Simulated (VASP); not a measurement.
# Li2TiGeO5 (P4/nmm) in VASP: electric field gradients with r2SCAN

Aim: the electric field gradients of Li2TiGeO5 with r2SCAN.

Everything below comes from runs of VASP 6.6.1. Logs are shortened: lines on timing, memory, paths and dates and some standing lists are left out, and cuts for length are marked.

### 1 The cell of the first run

The structure is tetragonal, space group P4/nmm (No. 129). The conventional cell has a = 6.659 Å, b = 6.659 Å, c = 4.553 Å, α = 90.00°, β = 90.00°, γ = 90.00°. Within 2.8 Å of Li (site symmetry 2/m) lie 6 O at 2.08 to 2.57 Å. Within 2.3 Å of Ti (site symmetry 4mm) lie 5 O at 1.72 to 1.99 Å. Ge (site symmetry -4m2) has 4 O at 1.77 Å within 2.4 Å. O (site symmetry m) has 1 Ge at 1.77 Å and 1 Ti at 1.99 Å and 2 Li at 2.08 Å within 2.4 Å. Within 2.3 Å of O (site symmetry 4mm) lie 1 Ti at 1.72 Å.

### 2 Electric field gradients, r2SCAN

POSCAR

```
Li2TiGeO5
1.0
    6.6592970000      0.0000000000      0.0000000000
    0.0000000000      6.6592970000      0.0000000000
    0.0000000000      0.0000000000      4.5525010000
Li Ti Ge O
4 2 2 10
Direct
    0.7500000000      0.2500000000      0.5000000000
    0.2500000000      0.2500000000      0.5000000000
    0.2500000000      0.7500000000      0.5000000000
    0.7500000000      0.7500000000      0.5000000000
    0.0000000000      0.5000000000      0.1043630000
    0.5000000000      0.0000000000      0.8956370000
    0.5000000000      0.5000000000      0.0000000000
    0.0000000000      0.0000000000      0.0000000000
    0.5000000000      0.7135680000      0.7685000000
    0.5000000000      0.2864320000      0.7685000000
    0.5000000000      0.0000000000      0.2726070000
    0.0000000000      0.5000000000      0.7273930000
    0.7135680000      0.5000000000      0.2315000000
    0.0000000000      0.7864320000      0.2315000000
    0.0000000000      0.2135680000      0.2315000000
    0.2864320000      0.5000000000      0.2315000000
    0.7864320000      0.0000000000      0.7685000000
    0.2135680000      0.0000000000      0.7685000000
```

INCAR.step1

```
ALGO     = Normal         # electronic algorithm
EDIFF    = 1E-5           # SCF threshold, eV
ENCUT    = 910            # plane-wave cutoff, eV
GGA      = PE             # functional
GGA_COMPAT= F            
ISMEAR   = -1             # smearing method
LASPH    = T              # aspherical terms in the spheres
LCHARG   = F              # write CHGCAR
LREAL    = Auto         
LWAVE    = T              # write WAVECAR
NBANDS   = 77             # bands
NELM     = 120            # most SCF steps
PREC     = Accurate       # precision mode
SIGMA    = 0.02           # smearing width, eV
```

INCAR.step2

```
ALGO     = Normal         # electronic algorithm
EDIFF    = 1E-7           # SCF threshold, eV
ENCUT    = 910            # plane-wave cutoff, eV
GGA_COMPAT= F            
ISIF     = 2              # what is computed and relaxed
ISMEAR   = -1             # smearing method
ISTART   = 1            
LASPH    = T              # aspherical terms in the spheres
LCHARG   = F              # write CHGCAR
LEFG     = T            
LMIXTAU  = T            
LREAL    = Auto         
LWAVE    = F              # write WAVECAR
METAGGA  = R2SCAN         # meta-GGA
NBANDS   = 77             # bands
NELM     = 120            # most SCF steps
PREC     = Accurate       # precision mode
SIGMA    = 0.02           # smearing width, eV
```

KPOINTS

```
k-points
0
Gamma
  3 3 5
```

Potentials or basis: VASP PAW PBE potentials, release 64 (Li_sv, Ti_sv, Ge_d, O_h).

Started as:

```
$ cat potpaw_PBE.64/Li_sv/POTCAR potpaw_PBE.64/Ti_sv/POTCAR potpaw_PBE.64/Ge_d/POTCAR potpaw_PBE.64/O_h/POTCAR > POTCAR
$ cp INCAR.step1 INCAR
$ mpirun -np 1 vasp_std > vasp.out
$ cp INCAR.step2 INCAR
$ mpirun -np 1 vasp_std > vasp.out
```

OUTCAR:

```text
EDIFF = 1E-7
   ENCUT = 910
   ISIF = 2
   ISMEAR = -1
   ISTART = 1
   LASPH = T
   LREAL = Auto
   METAGGA = R2SCAN
   NELM = 120
   PREC = Accurate

 ion  position               nearest neighbor table
   1  0.750  0.250  0.500-
   2  0.250  0.250  0.500-
   3  0.250  0.750  0.500-
   4  0.750  0.750  0.500-
   5  0.000  0.500  0.104-  12 1.72  13 1.99  14 1.99  15 1.99  16 1.99
   6  0.500  0.000  0.896-  11 1.72  10 1.99   9 1.99  17 1.99  18 1.99
   7  0.500  0.500  0.000-   9 1.77  10 1.77  13 1.77  16 1.77
   8  0.000  0.000  0.000-  14 1.77  15 1.77  17 1.77  18 1.77
   9  0.500  0.714  0.769-   7 1.77   6 1.99
  10  0.500  0.286  0.769-   7 1.77   6 1.99
  11  0.500  0.000  0.273-   6 1.72
  12  0.000  0.500  0.727-   5 1.72
  13  0.714  0.500  0.231-   7 1.77   5 1.99
  14  0.000  0.786  0.231-   8 1.77   5 1.99
  15  0.000  0.214  0.231-   8 1.77   5 1.99
  16  0.286  0.500  0.231-   7 1.77   5 1.99
  17  0.786  0.000  0.769-   8 1.77   6 1.99
  18  0.214  0.000  0.769-   8 1.77   6 1.99

  LATTYP: Found a simple tetragonal cell.
 ALAT       =     6.6592970000
 C/A-ratio  =     0.6836308697

  Lattice vectors:

 A1 = (   6.6592970000,   0.0000000000,   0.0000000000)
 A2 = (   0.0000000000,   6.6592970000,   0.0000000000)
 A3 = (   0.0000000000,   0.0000000000,   4.5525010000)

Analysis of symmetry for initial positions (statically):
=====================================================================
 Subroutine PRICEL returns:
 Original cell was already a primitive cell.

 Routine SETGRP: Setting up the symmetry group for a
 simple tetragonal supercell.

 Subroutine GETGRP returns: Found 16 space group operations
 (whereof  8 operations were pure point group operations)
 out of a pool of 16 trial point group operations.

The static configuration has the point symmetry D_2d.
 The point group associated with its full space group is D_4h.

Analysis of symmetry for dynamics (positions and initial velocities):
=====================================================================
 Subroutine PRICEL returns:
 Original cell was already a primitive cell.

[... 871 lines left out ...]
 [bands above 74 left out]

------------------------ aborting loop because EDIFF is reached ----------------------------------------

  FORCE on cell =-STRESS in cart. coord.  units (eV):
  Direction    XX          YY          ZZ          XY          YZ          ZX
  --------------------------------------------------------------------------------------
  -------------------------------------------------------------------------------------
  Total       -6.5500679     -6.5500679     -7.1057427      0.0000000      0.0000000      0.0000000
  in kB      -51.9815905    -51.9815905    -56.3914470      0.0000000      0.0000000      0.0000000
  external PRESSURE =     -53.4515426 kB  Pullay stress =       0.0000000 kB

 VOLUME and BASIS-vectors are now :
 -----------------------------------------------------------------------------
  energy-cutoff  :      910.00
  volume of cell :      201.89
      direct lattice vectors                 reciprocal lattice vectors
     6.659297000  0.000000000  0.000000000     0.150166001  0.000000000  0.000000000
     0.000000000  6.659297000  0.000000000     0.000000000  0.150166001  0.000000000
     0.000000000  0.000000000  4.552501000     0.000000000  0.000000000  0.219659479

 POSITION                                       TOTAL-FORCE (eV/Angst)
 -----------------------------------------------------------------------------------
      4.99447      1.66482      2.27625         0.000000      0.000000      0.000000
      1.66482      1.66482      2.27625         0.000000      0.000000      0.000000
      1.66482      4.99447      2.27625         0.000000      0.000000      0.000000
      4.99447      4.99447      2.27625         0.000000      0.000000      0.000000
      0.00000      3.32965      0.47511         0.000000      0.000000     -0.103439
      3.32965      0.00000      4.07739         0.000000      0.000000      0.103439
[... 10 lines left out ...]
      5.23708      0.00000      3.49860         0.136248      0.000000      0.214991
      1.42221      0.00000      3.49860        -0.136248      0.000000      0.214991
 -----------------------------------------------------------------------------------
    total drift:                                0.000000     -0.000000      0.000000

  FREE ENERGIE OF THE ION-ELECTRON SYSTEM (eV)
  ---------------------------------------------------
  free  energy   TOTEN  =      -168.9198309573 eV

  energy  without entropy=     -168.9198309573  energy(sigma->0) =     -168.91983096

 Electric field gradients (V/A^2)
---------------------------------------------------------------------
 ion       V_xx      V_yy      V_zz      V_xy      V_xz      V_yz
---------------------------------------------------------------------
   1      -0.116    -0.116     0.233     0.858     0.645     0.645
   2      -0.116    -0.116     0.233    -0.858    -0.645     0.645
   3      -0.116    -0.116     0.233     0.858    -0.645    -0.645
   4      -0.116    -0.116     0.233    -0.858     0.645    -0.645
   5      -5.894    -5.894    11.788    -0.000     0.000    -0.000
   6      -5.894    -5.894    11.788    -0.000    -0.000     0.000
[... 10 lines left out ...]
  17      57.773   -56.586    -1.187    -0.000    56.702    -0.000
  18      57.773   -56.586    -1.187     0.000   -56.702    -0.000
---------------------------------------------------------------------

 Electric field gradients after diagonalization (V/A^2)
 (convention: |V_zz| > |V_xx| > |V_yy|)
----------------------------------------------------------------------
 ion       V_xx      V_yy      V_zz     asymmetry (V_yy - V_xx)/ V_zz
----------------------------------------------------------------------
   1      -0.974    -0.460     1.434       0.358
   2      -0.974    -0.460     1.434       0.358
   3      -0.974    -0.460     1.434       0.358
   4      -0.974    -0.460     1.434       0.358
   5      -5.894    -5.894    11.788       0.000
   6      -5.894    -5.894    11.788       0.000
[... 10 lines left out ...]
  17     -56.586   -35.615    92.200       0.227
  18     -56.586   -35.615    92.200       0.227
----------------------------------------------------------------------

           NMR quadrupolar parameters

 Cq : quadrupolar parameter    Cq=e*Q*V_zz/h
 eta: asymmetry parameters     (V_yy - V_xx)/ V_zz
 Q  : nuclear electric quadrupole moment in mb (millibarn)
----------------------------------------------------------------------
 ion       Cq(MHz)       eta       Q (mb)
----------------------------------------------------------------------
   1       0.003       0.358       1.000
   2       0.003       0.358       1.000
   3       0.003       0.358       1.000
   4       0.003       0.358       1.000
   5       0.029       0.000       1.000
   6       0.029       0.000       1.000
[... 10 lines left out ...]
  17       0.223       0.227       1.000
  18       0.223       0.227       1.000
----------------------------------------------------------------------
```

OSZICAR.step1:

```text
N       E                     dE             d eps       ncg     rms          rms(c)
DAV:   1     0.243856748555E+04    0.24386E+04   -0.78338E+04  1860   0.395E+03
DAV:   2     0.605358812768E+03   -0.18332E+04   -0.17161E+04  1434   0.125E+03
DAV:   3    -0.302943151873E+02   -0.63565E+03   -0.60016E+03  1864   0.363E+02
DAV:   4    -0.141976182352E+03   -0.11168E+03   -0.11030E+03  1887   0.152E+02
DAV:   5    -0.150389953820E+03   -0.84138E+01   -0.83886E+01  2396   0.419E+01    0.384E+01
DAV:   6    -0.123866775539E+03    0.26523E+02   -0.12307E+02  2250   0.105E+02    0.158E+01
DAV:   7    -0.125053487026E+03   -0.11867E+01   -0.35299E+01  1916   0.323E+01    0.126E+01
DAV:   8    -0.124283512275E+03    0.76997E+00   -0.31397E+00  1924   0.110E+01    0.688E+00
DAV:   9    -0.124291671534E+03   -0.81593E-02   -0.16048E+00  2164   0.703E+00    0.316E+00
DAV:  10    -0.124259480223E+03    0.32191E-01   -0.32899E-01  1956   0.289E+00    0.172E+00
DAV:  11    -0.124245651351E+03    0.13829E-01   -0.24818E-01  2188   0.255E+00    0.700E-01
DAV:  12    -0.124241304371E+03    0.43470E-02   -0.25838E-02  1828   0.875E-01    0.369E-01
DAV:  13    -0.124240293499E+03    0.10109E-02   -0.11187E-02  2012   0.500E-01    0.637E-02
DAV:  14    -0.124240449583E+03   -0.15608E-03   -0.99368E-04  1892   0.134E-01    0.465E-02
DAV:  15    -0.124240443499E+03    0.60832E-05   -0.14901E-04  1844   0.932E-02    0.230E-02
DAV:  16    -0.124240441096E+03    0.24030E-05   -0.33858E-05  1436   0.360E-02
   1 F= -.12424044E+03 E0= -.12424044E+03  d E =-.302183E-13
```

Wall time 16 min (1 thread of Intel Xeon 6975P-C (Granite Rapids), shared host); peak memory 0.72 GiB.

What came out:

```yaml
Free_energy: -168.9198 eV
Pressure: -5.3 GPa
Largest_force: 0.287 eV/Å
Band_gap_on_the_k_mesh: 4.08 eV (least direct gap 4.22 eV)
Largest_electric_field_gradient_by_atom: Li +1.4; Ti +11.8; Ge +3.7; O +92.2, -15.3 (each value once) V/Å²
```

Forces on the atoms (eV/Å):
```
Li   0.000  0.000  0.000
Li   0.000  0.000  0.000
Li   0.000  0.000  0.000
Li   0.000  0.000  0.000
Ti   0.000  0.000 -0.103
Ti   0.000  0.000  0.103
Ge   0.000  0.000  0.000
Ge   0.000  0.000  0.000
O    0.000 -0.136  0.215
O    0.000  0.136  0.215
O    0.000  0.000 -0.287
O    0.000  0.000  0.287
O   -0.136  0.000 -0.215
O    0.000  0.136 -0.215
O    0.000 -0.136 -0.215
O    0.136  0.000 -0.215
O    0.136  0.000  0.215
O   -0.136  0.000  0.215
```

Electric field gradients, principal values (V/Å²):
| atom | least | middle | greatest (by size) |
| --- | --- | --- | --- |
| 1 Li | -0.460 | -0.974 | 1.434 |
| 2 Li | -0.460 | -0.974 | 1.434 |
| 3 Li | -0.460 | -0.974 | 1.434 |
| 4 Li | -0.460 | -0.974 | 1.434 |
| 5 Ti | -5.894 | -5.894 | 11.788 |
| 6 Ti | -5.894 | -5.894 | 11.788 |
| 7 Ge | -1.854 | -1.854 | 3.708 |
| 8 Ge | -1.854 | -1.854 | 3.708 |
| 9 O | -35.615 | -56.586 | 92.200 |
| 10 O | -35.615 | -56.586 | 92.200 |
| 11 O | 7.626 | 7.626 | -15.251 |
| 12 O | 7.626 | 7.626 | -15.251 |
| 13 O | -35.615 | -56.586 | 92.200 |
| 14 O | -35.615 | -56.586 | 92.200 |
| 15 O | -35.615 | -56.586 | 92.200 |
| 16 O | -35.615 | -56.586 | 92.200 |
| 17 O | -35.615 | -56.586 | 92.200 |
| 18 O | -35.615 | -56.586 | 92.200 |

Caveat: the cutoff is under 1.25 times the usual one of these potentials, so pressure, stress and relaxed cells hold a basis-set (Pulay) error; the cell stands under tension; without QUAD_EFG the Cq values of the log hold for a quadrupole moment of 1 mb, not for the nuclei; the PAW data sets were made with another functional, which shifts forces and pressure a little; an odd mesh through Γ misses points on the zone boundary, where band edges can lie.
